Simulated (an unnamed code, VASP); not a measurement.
**HfO2: VASP beside the unnamed code**

One calculation is typed for both programs; each brings its own data sets. How far apart do they land? The cell is taken from a series of runs on this material, whose earlier steps may have relaxed, scaled, displaced or heated it; both programs get it as it stands.

Calculated with the unnamed code; plane waves, with VASP 6.6.1 beside it; LDA.

## Step 1: Set-up

It takes space group I4/mmm (No. 139, tetragonal). The conventional cell has a = 3.431 Å, b = 3.431 Å, c = 5.067 Å, α = 90.00°, β = 90.00°, γ = 90.00°. Nearest to O lie 4 Hf at 2.13 Å. Nearest to Hf lie 8 O at 2.13 Å. Farther neighbours and most contacts between anions are not listed.

Coordinates:

```cif
data_structure
_symmetry_space_group_name_H-M 'I4/mmm'
_symmetry_Int_Tables_number 139
_cell_length_a 3.4307
_cell_length_b 3.4307
_cell_length_c 5.0672
_cell_angle_alpha 90.000
_cell_angle_beta 90.000
_cell_angle_gamma 90.000
_cell_volume 59.64
loop_
_atom_site_label
_atom_site_type_symbol
_atom_site_symmetry_multiplicity
_atom_site_Wyckoff_symbol
_atom_site_fract_x
_atom_site_fract_y
_atom_site_fract_z
_atom_site_occupancy
O1 O 4 d 0.00000 0.50000 0.25000 1
Hf1 Hf 2 a 0.00000 0.00000 0.00000 1
```

## Step 2: unnamed code: zone-centre phonons, LDA

The unnamed code runs on its PAW soft_1 files.

Second derivatives magnify differences that forces hide, and they need a tight electronic threshold.

Input file input.yaml:

```yaml
crystal:
  lattice:
    - [0.0, 2.4258402623, 2.5336216773]
    - [2.4258402623, 0.0, 2.5336216773]
    - [2.4258402623, 2.4258402623, 0.0]
  atoms:
    - { symbol: O, position: [0.25, 0.25, 0.25] }
    - { symbol: O, position: [0.75, 0.75, 0.75] }
    - { symbol: Hf, position: [0.0, 0.0, 0.0] }
kpoints:
  mp_grid: { grid: [8, 8, 8] }
hamiltonian:
  xc: lda
  pseudopotentials: { kind: paw, paw: { folder: soft_1 }, xc_functional: pbe }
scf:
  occupations: { method: fixed }
output:
  eigenvalues: true
phonons:
  method: dfpt
  dielectric: true
  rigid_motions: translations
```

Command:

```
$ dft run input.yaml --threads 8 --pin off --max-ram 20480MiB --backend cpu --events-out ev --progress --plain --runs-dir out
```

Numbers of over 12 decimals in the logs are rounded to 6 here.

The program printed:

```text
Engine: dft, aarch64-unknown-linux-gnu
Pseudopotentials: kind: paw
Pseudopotential: O, paw, valence charge 6, recommended cutoff 420 eV (normal), soft_1/O.paw
Pseudopotential: Hf, paw, valence charge 26, recommended cutoff 420 eV (normal), soft_1/Hf.paw
Functional definition: SPW92
  exchange = slater_x
  correlation = pw_c
Crystal: 3 atoms, lattice volume = 29.819 Å³
Basis set: ecut = 420 eV, 561 PW (Γ), exchange–correlation on 48×48×48 points (8 copies of the dense FFT grid, shifted against one another)
Bands: 23, of which v1, the nominal top of the filled ones, is band 19 counted from 1 (18 counted from 0)
Symmetry: 16 space group operations
k-points: 260 of 512 (irreducible under 1 space group operation, time reversal used)
Non-local potential: O, projectors of the file, l = 0: 2, l = 1: 2, l = 2: 1
Non-local potential: Hf, projectors of the file, l = 0: 3, l = 1: 2, l = 2: 2, l = 3: 3
PAW form: soft (Blöchl's): semilocal exchange-correlation on the pseudo side does not see the compensation charge
PAW frozen core: O, regenerated for the run's functional, and the local potential with it (the file was generated under x = pbe(κ = 0.804, μ = 0.219515), c = pbe(β = 0.066725))
PAW frozen core: Hf, regenerated for the run's functional, and the local potential with it (the file was generated under x = pbe(κ = 0.804, μ = 0.219515), c = pbe(β = 0.066725))
PAW one-centre angular grid: O, 110 points (default); XC on 64 Gauss nodes
PAW one-centre angular grid: Hf, 590 points (default); XC on 64 Gauss nodes
Initial density: superposition of atomic densities (chi_scale 0.1, normalization cell, long waves kept (reshape's long-wave potential 0.00 eV rms))
Initial wavefunctions: pseudopotential atomic-orbital guess
Functional: x = slater, c = lda
SCF iter   1: F=—  HF=-16594.208813 eV  |F-HF|=—  |Δ(HF+E_count)|=         —  Δρ=9.15e-2  dr2=1.95e0  ethr=3.10e-3  ⟨swp⟩=4.0  Hψ=20006  notcnv=0  defer=491
preconditioner: auto → none  [insulator: Δε(μ)=2.779 eV  Ē_g=19.675 eV  n_scr=14 (ndim 8)  ℏωp=40.8 eV  f_vac=0.000  ε∞_Penn≈5.3]
SCF iter   2: F=—  HF=-16593.576182 eV  |F-HF|=—  |Δ(HF+E_count)|=   6.33e-1  Δρ=3.37e-2  dr2=2.64e-1  ethr=3.10e-3  ⟨swp⟩=2.2  Hψ=14004  notcnv=0  defer=460
SCF iter   3: F=—  HF=-16593.516946 eV  |F-HF|=—  |Δ(HF+E_count)|=   5.92e-2  Δρ=2.52e-2  dr2=1.08e-1  ethr=6.96e-4  ⟨swp⟩=2.1  Hψ=10426  notcnv=0  defer=522
SCF iter   4: F=—  HF=-16593.491421 eV  |F-HF|=—  |Δ(HF+E_count)|=   2.55e-2  Δρ=5.52e-3  dr2=4.50e-3  ethr=2.84e-4  ⟨swp⟩=2.4  Hψ=11742  notcnv=0  defer=520
SCF iter   5: F=—  HF=-16593.493511 eV  |F-HF|=—  |Δ(HF+E_count)|=   2.09e-3  Δρ=2.70e-3  dr2=7.00e-4  ethr=1.18e-5  ⟨swp⟩=2.0  Hψ=12200  notcnv=0  defer=520
SCF iter   6: F=—  HF=-16593.493846 eV  |F-HF|=—  |Δ(HF+E_count)|=   3.35e-4  Δρ=2.27e-4  dr2=4.50e-6  ethr=1.84e-6  ⟨swp⟩=2.0  Hψ=9761  notcnv=0  defer=512
SCF iter   7: F=—  HF=-16593.493853 eV  |F-HF|=—  |Δ(HF+E_count)|=   7.09e-6  Δρ=1.34e-5  dr2=1.42e-8  ethr=1.18e-8  ⟨swp⟩=2.6  Hψ=10098  notcnv=0  defer=22
SCF iter   8: F=—  HF=-16593.493851 eV  |F-HF|=—  |Δ(HF+E_count)|=   1.86e-6  Δρ=1.44e-6  dr2=1.98e-10  ethr=3.75e-11  ⟨swp⟩=2.4  Hψ=11796  notcnv=0  defer=10
SCF iter   9: F=-16593.493851 eV  HF=-16593.493851 eV  |F-HF|=3.64e-12  |Δ(HF+E_count)|=  2.91e-11  Δρ=1.61e-7  dr2=2.99e-12  ethr=1.00e-12  ⟨swp⟩=8.4  Hψ=38902  notcnv=0
SCF 1 converged in 9 iterations: F = -16593.493851 eV  dr2 = 2.99e-12
  greatest PAW one-centre occupation: 0.999 electrons in one spin orbital (limit 2), on the Hf atom at site 2 (counted from 0), in its partial waves of l = 3
NSCF: frozen V_eff on 3 k-points
DFPT response loops at Γ: preconditioner auto → none (the input reference at scf.mixing.eps_inf says where Resta's filter doesn't serve); β = 0.50; Broyden in place of MSR1
SCF converged after 9 iterations
Free energy (F): -16593.493851 eV
Harris-Foulkes:  -16593.493851 eV  (|F-HF|=3.64e-12)
Internal energy: -16593.493851 eV  (E = F + TS)
E sigma→0 (E₀):  -16593.493851 eV
Fermi energy:    16.392926 eV
--- Per-component energies (eV) ---
  E_band       = 64.258658
  E_kinetic    = 748.848284
  E_local      = -6728.307798  (includes V_loc(G=0)·N_el)
  E_nonlocal   = 188.511207
  E_hartree    = 3228.712435
  E_xc         = -407.254808
  E_vxc        = -438.790839  (∫ρ·V_xc dr)
  E_paw        = -7762.882465  (= ΣΔE_a)
  E_vpaw       = -163.428742  (= ΣTr[D̂ρ^β])
  E_aug_tail   = 0.001601  (compensation charges beyond the density's cutoff)
  E_ewald      = -5863.773237
  E_core_change = 2.650931  (= ΣΔE_core)
  E_smearing   = -0.000000  (= −TS)
  E_closure    = 0.000000  (closes the sum)
  Σ components = -16593.493851   (vs F -16593.493851, Δ=0.00e0)
--- Band table (eV; the first three rows and the last of 260) ---
  k-point 0: bands = [... 15 lower, 10.2058, 15.1495, 15.7486, 15.7486, 19.6851, 20.3226, 22.6049, 27.5778]
  k-point 1: bands = [... 15 lower, 10.7054, 14.7875, 15.3156, 15.3951, 20.0988, 20.6387, 23.1795, 26.7898]
  k-point 2: bands = [... 15 lower, 11.8811, 14.0385, 14.5848, 14.7641, 20.7669, 21.0352, 23.6494, 26.2099]
  k-point 259: bands = [... 15 lower, 12.9282, 13.2654, 14.2527, 14.2811, 20.8060, 21.0221, 23.9184, 25.2028]
--- Phonons (Γ-DFPT): 4 representative perturbations + reference, on 260 of 512 k-points (Σ response iterations 16) ---
  k mesh reduced under 1 symmetry operation, with k and −k counted as one. Each operation leaves every solved perturbation unchanged. A smaller set is not considered because the run solves the response to a homogeneous field
  ASR residual: 7.595e-5 → 0.000e0 eV/Å²; symmetrization residual: 4.963e-6 eV/Å²
  ASR residual per site (eV/Å²): 7.60e-5 7.60e-5 1.51e-5
  Γ frequencies (cm⁻¹): 0.00 0.00 0.00 292.04 293.56 293.56 589.65 663.29 663.29
  ε∞ (high-frequency dielectric tensor):
        5.307774    -0.000000     0.000000
        0.000000     5.307774    -0.000000
        0.000000     0.000000     5.625459
  ε⁰ (static dielectric tensor: ions relaxed, cell fixed):
       26.809825    -0.000000    -0.000000
       -0.000000    26.809825    -0.000000
       -0.000000    -0.000000    29.898125
  ε⁰ − ε∞ (ionic part):
       21.502051    -0.000000    -0.000000
       -0.000000    21.502051    -0.000000
       -0.000000    -0.000000    24.272666
  softest optical mode at Γ: 292.04 cm⁻¹; the repairs (sum rule, projections) moved no ω² at Γ by more than (1.43 cm⁻¹)²
  Born effective charges Z* (e; rows j = field, columns β = displacement):
    site 0:
        -2.75996   -0.00000    0.00000
         0.00000   -2.75996    0.00000
         0.00000    0.00000   -2.91715
    site 1:
        -2.75996   -0.00000    0.00000
         0.00000   -2.75996    0.00000
         0.00000    0.00000   -2.91715
    site 2:
         5.51991    0.00000   -0.00000
        -0.00000    5.51991   -0.00000
        -0.00000   -0.00000    5.83430
  Z* charge neutrality: 2.294e-5 e pre-enforcement
  k-mesh period / interband length: 28.1 Å / 1.40 Å = 20.00 at k = (0.0000, 0.0000, 0.0000), direct gap 3.937 eV — 14 or more, which is no proof of convergence
  optical modes at Γ without the LO–TO term, one row a degenerate level:
      ω (cm⁻¹)  modes    IR ((D/Å)²/amu)
        292.04      1            28.9422
        293.56      2            51.8142
        589.65      1             0.0000
        663.29      2             0.0000
  optical modes at Γ + LO–TO along q̂ = [1.0000, 0.0000, 0.0000]:
      ω (cm⁻¹)  modes    IR ((D/Å)²/amu)
        292.04      1            28.9422
        293.56      1            25.9071
[...]
optical modes at Γ + LO–TO along q̂ = [0.0000, 1.0000, 0.0000]:
      ω (cm⁻¹)  modes    IR ((D/Å)²/amu)
[...]
293.56      1            25.9071
        589.65      1             0.0000
        659.77      1            25.9071
        663.29      2             0.0000
  optical modes at Γ + LO–TO along q̂ = [0.0000, 0.0000, 1.0000]:
      ω (cm⁻¹)  modes    IR ((D/Å)²/amu)
        293.56      2            51.8142
        589.65      1             0.0000
        663.29      2             0.0000
        673.26      1            28.9422
```

The job ended after 43 s (8 threads of Arm Neoverse N1, shared host; peak memory 0.99 GiB).

(Part 1 of 3 ends here.)

[Lines on the potential files, build, host, timing and source positions are cut from VASP's logs without a mark.]

[Logs are printed without paths, hosts, clocks, repeated set-up lines and the standing remarks that a program may print on its own settings, such as how far it seeks lower states.]

[Hosts, paths, dates, database ids (printed as entryN), source tags and the programs' standing remarks are cut or masked in the printed files.]

[VASP runs that did not converge can be left out without a line of their own.]
